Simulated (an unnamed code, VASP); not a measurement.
# Cross-check of Be14C8N between VASP and the unnamed code, part 2 of 2

One calculation is typed for both programs; each brings its own data sets and cutoff. How far apart do they land?  The cell is taken from a series of runs on this material, whose earlier steps may have relaxed or scaled it; both programs get it as it stands.

VASP 6.6.1 and the unnamed code.

So far. Step 2 (VASP: single point, PBE): The run ends at a pressure of -4.64 GPa, with forces up to 0.12 eV/Å.

### 3. The unnamed code: single point, PBE

Level of this step: the unnamed code beside VASP: Kohn-Sham DFT, plane waves, PBE (unnamed code).

The unnamed code runs on its default PAW (the set named soft_2) files.

The same cell, functional, mesh and smearing now go to the unnamed code, which takes its cutoff from its data sets.

File input.yaml:

```yaml
crystal:
  lattice:
    - [0.0, 4.33, 4.33]
    - [4.33, 0.0, 4.33]
    - [4.33, 4.33, 0.0]
  atoms:
    - { symbol: C, position: [0.9929066, 0.99358009, 0.0205546] }
    - { symbol: C, position: [0.99300991, 0.99346694, 0.49374101] }
    - { symbol: C, position: [0.00649788, 0.50246097, 0.99594109] }
    - { symbol: C, position: [0.04850091, 0.45889042, 0.49679976] }
    - { symbol: C, position: [0.50173509, 0.00695268, 0.99616685] }
    - { symbol: C, position: [0.46300297, 0.04724344, 0.49537712] }
    - { symbol: C, position: [0.51533525, 0.51592269, 0.97151186] }
    - { symbol: C, position: [0.51548969, 0.51584896, 0.49837289] }
    - { symbol: Be, position: [0.37680643, 0.37904272, 0.87260519] }
    - { symbol: Be, position: [0.36624383, 0.87776307, 0.36783549] }
    - { symbol: Be, position: [0.36603337, 0.87743668, 0.88986095] }
    - { symbol: Be, position: [0.87750878, 0.36656336, 0.36681855] }
    - { symbol: Be, position: [0.87736561, 0.36694295, 0.88994117] }
    - { symbol: Be, position: [0.88652275, 0.89920584, 0.35756482] }
    - { symbol: Be, position: [0.88784792, 0.88727805, 0.86277635] }
    - { symbol: Be, position: [0.13122173, 0.13062743, 0.11954059] }
    - { symbol: Be, position: [0.14143913, 0.63133062, 0.10394332] }
    - { symbol: Be, position: [0.14185036, 0.63137244, 0.62382695] }
    - { symbol: Be, position: [0.63110898, 0.1430035, 0.10074636] }
    - { symbol: Be, position: [0.63101686, 0.14289447, 0.62603785] }
    - { symbol: Be, position: [0.62113914, 0.62189569, 0.12914224] }
    - { symbol: Be, position: [0.61676746, 0.61510522, 0.63473002] }
    - { symbol: "N", position: [0.25573592, 0.25338979, 0.49600688] }
total_charge: 1
hamiltonian:
  xc: pbe
  pseudopotentials: { kind: paw }
kpoints:
  mp_grid: { grid: [2, 2, 2] }
scf:
  occupations: { method: gaussian, width: 0.05 }
  n_extra_bands: 9
output:
  forces: true
  eigenvalues: true
```

The run is started by

```console
dft run input.yaml --threads 8 --pin off --max-ram 18432MiB --backend cpu --events-out ev --progress --plain --runs-dir out
```

Numbers of over 12 decimals in the logs are rounded to 6 here.

Output:

```text
scf.n_extra_bands = 9 over 32 filled bands (N_el = 64.0): the run solves 41 bands
Engine: dft, aarch64-unknown-linux-gnu
Pseudopotentials: kind: paw
Pseudopotential: C, paw, valence charge 4, recommended cutoff 420 eV (normal), C.paw
Pseudopotential: Be, paw, valence charge 2, recommended cutoff 420 eV (normal), Be.paw
Pseudopotential: N, paw, valence charge 5, recommended cutoff 420 eV (normal), N.paw
Functional definition: PBE
  parameter kappa = 0.804
  parameter beta = 0.066725
  exchange = pbe_x(kappa = kappa, mu = beta*pi^2/3)
  correlation = pbe_c(beta = beta)
Crystal: 23 atoms, lattice volume = 162.365 Å³
Basis set: ecut = 420 eV, 3143 PW (Γ), exchange–correlation on 90×90×90 points (8 copies of the dense FFT grid, shifted against one another)
Bands: 41, of which v1, the nominal top of the filled ones, is band 32 counted from 1 (31 counted from 0)
Symmetry: 1 space group operations
Space group: P1 (ITA 1), of the structure as read, at distance tolerance 5.5e-5 Å
k-points: 8
Non-local potential: C, projectors of the file, l = 0: 2, l = 1: 2, l = 2: 1
Non-local potential: Be, projectors of the file, l = 0: 2, l = 1: 2, l = 2: 1
Non-local potential: N, projectors of the file, l = 0: 2, l = 1: 2, l = 2: 1
PAW form: soft (Blöchl's): semilocal exchange-correlation on the pseudo side does not see the compensation charge
PAW one-centre angular grid: C, 110 points (default); XC on 64 Gauss nodes
PAW one-centre angular grid: Be, 110 points (default); XC on 64 Gauss nodes
PAW one-centre angular grid: N, 110 points (default); XC on 64 Gauss nodes
Initial density: superposition of atomic densities (neutral atoms scaled as one to the charged cell's electrons: chi_scale 0, normalization atom), corrected by the library's trained network
Initial wavefunctions: pseudopotential atomic-orbital guess
Functional: x = pbe(κ = 0.804, μ = 0.219515), c = pbe(β = 0.066725)
SCF iter   1: F=—  HF=-3698.031542 eV  |F-HF|=—  |Δ(HF+E_count)|=         —  Δρ=1.40e-2  dr2=5.88e-1  ethr=1.77e-3  ⟨swp⟩=11.6  Hψ=2079  notcnv=0  defer=7
preconditioner: auto → Resta (q_TF=auto, 2.336 Å⁻¹)  ε∞=5.9  [insulator: Δε(μ)=0.770 eV  Ē_g=10.563 eV  σ=0.050 eV  W_gap=1.00  n_scr=26 (ndim 8)  ℏωp=23.3 eV  f_vac=0.000  D(μ)=0.00/eV (n_scr^D=0)  ε∞_Penn≈5.9]
SCF iter   2: F=—  HF=-3697.893502 eV  |F-HF|=—  |Δ(HF+E_count)|=   1.38e-1  Δρ=5.54e-3  dr2=1.11e-1  ethr=9.18e-4  ⟨swp⟩=2.8  Hψ=625  notcnv=0  defer=20
SCF iter   3: F=—  HF=-3697.864279 eV  |F-HF|=—  |Δ(HF+E_count)|=   2.92e-2  Δρ=1.55e-3  dr2=6.48e-3  ethr=1.73e-4  ⟨swp⟩=2.5  Hψ=538  notcnv=0  defer=27
SCF iter   4: F=—  HF=-3697.862575 eV  |F-HF|=—  |Δ(HF+E_count)|=   1.70e-3  Δρ=2.52e-4  dr2=1.33e-4  ethr=1.01e-5  ⟨swp⟩=2.2  Hψ=532  notcnv=0  defer=23
SCF iter   5: F=—  HF=-3697.862574 eV  |F-HF|=—  |Δ(HF+E_count)|=   5.86e-7  Δρ=6.59e-5  dr2=5.93e-6  ethr=2.07e-7  ⟨swp⟩=2.0  Hψ=539  notcnv=0  defer=23
SCF iter   6: F=—  HF=-3697.862573 eV  |F-HF|=—  |Δ(HF+E_count)|=   1.27e-6  Δρ=1.23e-5  dr2=2.66e-7  ethr=9.26e-9  ⟨swp⟩=2.0  Hψ=562  notcnv=0  defer=23
SCF iter   7: F=-3697.862573 eV  HF=-3697.862573 eV  |F-HF|=1.18e-9  |Δ(HF+E_count)|=   5.98e-8  Δρ=2.61e-6  dr2=1.04e-8  ethr=1.56e-10  ⟨swp⟩=11.4  Hψ=1642  notcnv=0
SCF 1 converged in 7 iterations: F = -3697.862573 eV  dr2 = 1.04e-8
  greatest PAW one-centre occupation: 0.822 electrons in one spin orbital (limit 2), on the N atom at site 22 (counted from 0), in its partial waves of l = 0
SCF converged after 7 iterations
Free energy (F): -3697.862573 eV
Harris-Foulkes:  -3697.862573 eV  (|F-HF|=1.18e-9)
Internal energy: -3697.862573 eV  (E = F + TS)
E sigma→0 (E₀):  -3697.862573 eV
Fermi energy:    8.888266 eV
--- Per-component energies (eV) ---
  E_band       = 135.204902
  E_kinetic    = 1147.628160
  E_local      = -1071.651547  (includes V_loc(G=0)·N_el)
  E_nonlocal   = 321.895884
  E_hartree    = 335.128832
  E_xc         = -718.668368
  E_vxc        = -840.840376  (∫ρ·V_xc dr)
  E_paw        = -1754.975533  (= ΣΔE_a)
  E_vpaw       = -92.084741  (= ΣTr[D̂ρ^β])
  E_aug_tail   = 0.000148  (compensation charges beyond the density's cutoff)
  E_ewald      = -1957.220150
  E_smearing   = -0.000000  (= −TS)
  E_closure    = -0.000000  (closes the sum)
  E_deformation_potential = 18.580776  (in the stress; not in F)
  Σ components = -3697.862573   (vs F -3697.862573, Δ=0.00e0)
--- Forces (eV/Å), atoms counted from 1 ---
  atom   1  C      0.01621406     0.02111770    -0.01967810
  atom   2  C     -0.00963924    -0.01177222    -0.01518158
  atom   3  C     -0.00373155     0.00951433    -0.00030114
  atom   4  C     -0.05856439     0.05716656     0.00116865
  atom   5  C      0.00756206    -0.00747360     0.00199444
  atom   6  C      0.03680692    -0.03391389     0.00538797
  atom   7  C     -0.00833317    -0.00746213     0.00194447
  atom   8  C      0.01032371     0.00674950     0.00843444
  atom   9  Be    -0.00120614    -0.00427048     0.00727171
  atom  10  Be    -0.02044938    -0.02492144    -0.01543452
  atom  11  Be     0.01738437     0.00680461    -0.00344248
  atom  12  Be    -0.00906182    -0.00665279    -0.00547064
  atom  13  Be     0.00194900     0.02261035    -0.01131376
  atom  14  Be     0.01128667    -0.01767002     0.05132523
  atom  15  Be     0.00527995     0.00143361    -0.00712867
  atom  16  Be     0.00167470    -0.00477789    -0.00965583
  atom  17  Be    -0.00796863    -0.00526333     0.01702611
  atom  18  Be     0.01056404     0.01275908     0.00604443
  atom  19  Be    -0.00471248    -0.01321968     0.01869258
  atom  20  Be     0.02062529     0.00820656     0.01887053
  atom  21  Be    -0.00445188    -0.00144669    -0.00291294
  atom  22  Be     0.00328751    -0.01884102    -0.03892911
  atom  23  N     -0.01483553     0.01133115    -0.00870872
  max |Σ_I F_I| component: 8.26e-6 eV/Å
--- Band table (eV; the first three rows and the last of 8) ---
  k-point 0: bands = [... 28 lower, 7.8974, 8.0663, 8.1988, 8.6871, 10.1769, 10.6271, 10.6959, 10.8257, ... 5 higher]
  k-point 1: bands = [... 28 lower, 6.4777, 6.7337, 8.2489, 8.2591, 9.7261, 10.4266, 11.0790, 12.7156, ... 5 higher]
  k-point 2: bands = [... 28 lower, 7.5737, 7.5936, 7.8223, 8.4293, 9.3370, 10.0193, 11.7048, 12.6964, ... 5 higher]
  k-point 7: bands = [... 28 lower, 6.4785, 6.7340, 8.2483, 8.2597, 9.7270, 10.4278, 11.0789, 12.7144, ... 5 higher]
```

The job ended after 0.81 s (8 threads of Arm Neoverse V2, shared host; peak memory 0.62 GiB).

### 4. Side by side

Known differences besides the PAW data sets themselves: the data sets hold 64 valence electrons in the unnamed code (default PAW (the set named soft_2) files) and 92 in VASP; the cutoff is 420 eV in the unnamed code and 860 eV in VASP (PREC = Accurate, projectors in real space); VASP leaves aspherical gradient terms in its spheres out (LASPH is not set), the unnamed code keeps them. Total energies have different zeros and are not compared.

Compared:

```csv
quantity,unnamed code,VASP,difference
gap on the k mesh (eV),0.406,0.395,+0.011
```

At this near-relaxed geometry the largest component of a force difference is 62 meV/Å.

### 5. What moves the difference

The difference is large enough to ask for its cause, so further runs change the set-up of one program at a time, as the table lists.

```csv
run,r.m.s. force difference (meV/Å)
as above,18
"VASP with the data sets C_h, Be and N_h and a cutoff of 1210 eV",11
```

### 6. Results

```yaml
r_m_s_force_difference_single_point_pbe: 18 meV/Å
```

What this shows: The r.m.s. force difference is 18 meV/Å (single point, PBE), beyond the 12 meV/Å picked in this series as the mark of a large difference. For single point, PBE: VASP with the data sets C_h, Be and N_h and a cutoff of 1210 eV cuts the r.m.s. force difference from 18 to 11 meV/Å; whether that points to the cause isn't shown. Differences of this kind measure data sets and numerical settings, not the functional's error against experiment.

[Lines on the potential files, build, host, timing and source positions are cut from VASP's logs without a mark.]

[Logs are printed without paths, hosts, clocks, repeated set-up lines and the standing remarks that a program may print on its own settings, such as how far it seeks lower states.]

[Hosts, paths, dates, database ids (printed as entryN), source tags and the programs' standing remarks are cut or masked in the printed files.]
